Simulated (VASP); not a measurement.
# GdIn (P4/mmm) in VASP: notebook, part 2 of 2

VASP 6.6.1. The steps go on from the part before.

## Step 4: Single point, PBEsol+D3(BJ), collinear spin, ferromagnetic start

This run uses another cell than the first one, of 27.36 Å³/atom.

Contents of INCAR:

```
SYSTEM = GdIn
PREC = Accurate ; ENCUT = 520
EDIFF = 1E-6 ; ISMEAR = -1
SIGMA = 0.1 ; LREAL = .FALSE.
LASPH = .TRUE. ; NELM = 150
ALGO = Normal ; ISIF = 2
LWAVE = .FALSE. ; LCHARG = .FALSE.
ISPIN = 2 ; MAGMOM = 9.1 0
LORBIT = 11 ; LMAXMIX = 6
GGA = PS ; IVDW = 12
NBANDS = 26
```

Contents of KPOINTS:

```
Automatic mesh
0
G
  8 8 8
  0 0 0
```

Contents of POSCAR:

```
GdIn
1.0
    3.8616543280      0.0000000000      0.0000000000
    0.0000000000      3.8616543280      0.0000000000
    0.0000000000      0.0000000000      3.6700840089
Gd In
1 1
Direct
    0.0000000000      0.0000000000      0.0000000000
    0.5000000000      0.5000000000      0.5000000000
```

Potentials or basis: VASP PAW PBE potentials, release 64 (Gd, In_d).

Launch:

```
cat potpaw_PBE.64/Gd/POTCAR potpaw_PBE.64/In_d/POTCAR > POTCAR
mpirun -np 1 vasp_std > vasp.out
```

OUTCAR:

```text
SYSTEM = GdIn
   PREC = Accurate
   ENCUT = 520
   EDIFF = 1E-6
   ISMEAR = -1
   LREAL = .FALSE.
   LASPH = .TRUE.
   NELM = 150
   ISIF = 2
   ISPIN = 2
   LORBIT = 11
   GGA = PS
   IVDW = 12
 IVDW          = 12

 ion  position               nearest neighbor table
   1  0.000  0.000  0.000-   2 3.29   2 3.29   2 3.29   2 3.29   2 3.29   2 3.29   2 3.29   2 3.29

   2  0.500  0.500  0.500-   1 3.29   1 3.29   1 3.29   1 3.29   1 3.29   1 3.29   1 3.29   1 3.29

  LATTYP: Found a simple tetragonal cell.
 ALAT       =     3.8616543280
[... 1616 lines left out ...]

 VOLUME and BASIS-vectors are now :
 -----------------------------------------------------------------------------
  energy-cutoff  :      520.00
  volume of cell :       54.73
      direct lattice vectors                 reciprocal lattice vectors
     3.861654328  0.000000000  0.000000000     0.258956373  0.000000000  0.000000000
     0.000000000  3.861654328  0.000000000     0.000000000  0.258956373  0.000000000
     0.000000000  0.000000000  3.670084009     0.000000000  0.000000000  0.272473327

 POSITION                                       TOTAL-FORCE (eV/Angst)
 -----------------------------------------------------------------------------------
      0.00000      0.00000      0.00000         0.000000      0.000000      0.000000
      1.93083      1.93083      1.83504         0.000000      0.000000      0.000000
 -----------------------------------------------------------------------------------
    total drift:                                0.000000      0.000000      0.000000

  FREE ENERGIE OF THE ION-ELECTRON SYSTEM (eV)
  ---------------------------------------------------
  free  energy   TOTEN  =       -17.0370167290 eV

  energy  without entropy=      -16.9685852233  energy(sigma->0) =      -17.00280098

 total charge

# of ion       s       p       d       f       tot
--------------------------------------------------
    1        2.036   5.575   0.531   7.047  15.189
    2        0.929   0.721   9.827   0.000  11.477
--------------------------------------------------
tot          2.965   6.297  10.358   7.047  26.666

 magnetization (x)

# of ion       s       p       d       f       tot
--------------------------------------------------
    1        0.000  -0.067   0.152   6.742   6.827
    2       -0.017  -0.016   0.005   0.000  -0.028
--------------------------------------------------
tot         -0.017  -0.083   0.157   6.742   6.799
```

OSZICAR:

```text
N       E                     dE             d eps       ncg     rms          rms(c)
DAV:   1     0.221418183494E+03    0.22142E+03   -0.12348E+04 10598   0.579E+03
DAV:   2     0.258946739775E+02   -0.19552E+03   -0.17136E+03  9796   0.465E+02
DAV:   3    -0.999952848708E+01   -0.35894E+02   -0.34988E+02 11358   0.158E+02
[... 12 lines left out ...]
DAV:  16    -0.161073805168E+02    0.39634E-03   -0.13954E-03 13316   0.814E-01    0.277E-01
DAV:  17    -0.161074543515E+02   -0.73835E-04   -0.29710E-04 14334   0.150E-01    0.322E-01
DAV:  18    -0.161074320237E+02    0.22328E-04   -0.57075E-05 13924   0.877E-02    0.203E-01
DAV:  19    -0.161074133476E+02    0.18676E-04   -0.11278E-05 10160   0.836E-02    0.153E-01
DAV:  20    -0.161074051256E+02    0.82220E-05   -0.22296E-05 12606   0.110E-01    0.229E-02
DAV:  21    -0.161074059312E+02   -0.80558E-06   -0.48508E-06 10998   0.145E-02
   1 F= -.17037017E+02 E0= -.17002801E+02  d E =-.684315E-01  mag=     7.1948
```

stdout:

```text
POSCAR found type information on POSCAR GdIn
 POSCAR found :  2 types and       2 ions
 scaLAPACK will be used
 -----------------------------------------------------------------------------
|                                                                             |
|                                                                             |
|     You enforced a specific xc type in the INCAR file but a different       |
|     I HOPE YOU KNOW WHAT YOU ARE DOING!                                     |
|                                                                             |
 -----------------------------------------------------------------------------

 LDA part: xc-table for (Slater+PW92), standard interpolation
 POSCAR, INCAR and KPOINTS ok, starting setup
 FFT: planning ... GRIDC
 FFT: planning ... GRID_SOFT
 FFT: planning ... GRID
 WAVECAR not read
 entering main loop
```

It took 2.3 min on 1 thread of Intel Xeon 6975P-C (Granite Rapids), shared host; peak memory 0.33 GiB.

What came out:

```yaml
Free_energy: -17.0370 eV
Pressure: -4.9 GPa
Net_moment: 7.19 μB per cell
Site_moments: Gd +6.83; In -0.03 μB
Valence_electrons_inside_the_program's_atomic_spheres: Gd 15.19; In 11.48
Dispersion_energy_per_atom: -0.465 eV
```

Levels at points of the mesh, in eV from the Fermi level:
Spin up:
| k point | band 17 | band 18 | band 19 | band 20 | band 21 | band 22 |
| --- | --- | --- | --- | --- | --- | --- |
| (0.00, 0.00, 0.00) | -4.57 | -0.68 | -0.62 | 2.85 | 2.85 | 3.26 |
| (0.50, 0.00, 0.00) | -4.57 | -4.19 | -0.28 | 0.25 | 0.96 | 3.64 |
| (0.50, 0.50, 0.00) | -4.57 | -1.28 | -1.28 | -0.89 | 2.34 | 2.34 |
| (0.00, 0.00, 0.50) | -4.57 | -4.07 | -0.06 | 0.29 | 0.29 | 3.37 |
| (0.50, 0.00, 0.50) | -4.57 | -1.25 | -1.00 | -0.55 | 1.77 | 2.00 |
| (0.50, 0.50, 0.50) | -2.59 | -2.59 | -2.58 | -2.35 | 4.01 | 4.01 |
Spin down:
```csv
k point,band 10,band 11,band 12,band 13,band 14,band 15
"(0.00, 0.00, 0.00)",-7.77,0.11,0.22,0.42,0.42,0.50
"(0.50, 0.00, 0.00)",-5.47,-3.78,0.44,0.50,0.54,0.57
"(0.50, 0.50, 0.00)",-5.36,-1.09,-1.09,0.01,0.47,0.51
"(0.00, 0.00, 0.50)",-5.12,-3.71,0.43,0.51,0.56,0.56
"(0.50, 0.00, 0.50)",-5.04,-1.13,-0.86,0.17,0.42,0.52
"(0.50, 0.50, 0.50)",-2.80,-2.30,-2.29,-2.29,0.54,0.55
```

Caveat: three body term missing; the cell stands under tension; the PAW data sets were made with another functional, which shifts forces and pressure a little; spin-orbit coupling is left out, which moves the levels of the heavy elements; semilocal functionals describe open f shells poorly, which spoils levels, moments and volumes. The state reached can hang on the start; a lower one may exist.

## Step 5: Summary

```tsv
cell	gap on the mesh (eV)	pressure (GPa)	moment (μB)
a = 3.798, b = 3.798, c = 3.609 Å, 2 atoms	none	-2.5	7.19
a = 3.830, b = 3.830, c = 3.640 Å, 2 atoms	none	-3.9	7.20
a = 3.862, b = 3.862, c = 3.670 Å, 2 atoms	none	-4.9	7.19
```

Alike in all rows: task single point; level PBEsol+D3(BJ); potentials or basis VASP PAW PBE potentials, release 64 (Gd, In_d); spin collinear, ferromagnetic start; k mesh 8 × 8 × 8; cutoff (eV) 520; smearing fermi-dirac 0.1 eV.

Caveats: three body term missing; the PAW data sets were made with another functional, which shifts forces and pressure a little; spin-orbit coupling is left out, which moves the levels of the heavy elements; semilocal functionals describe open f shells poorly, which spoils levels, moments and volumes; the cell stands under tension (at least some runs).

Absolute energies hang on the potentials; compare differences alone.
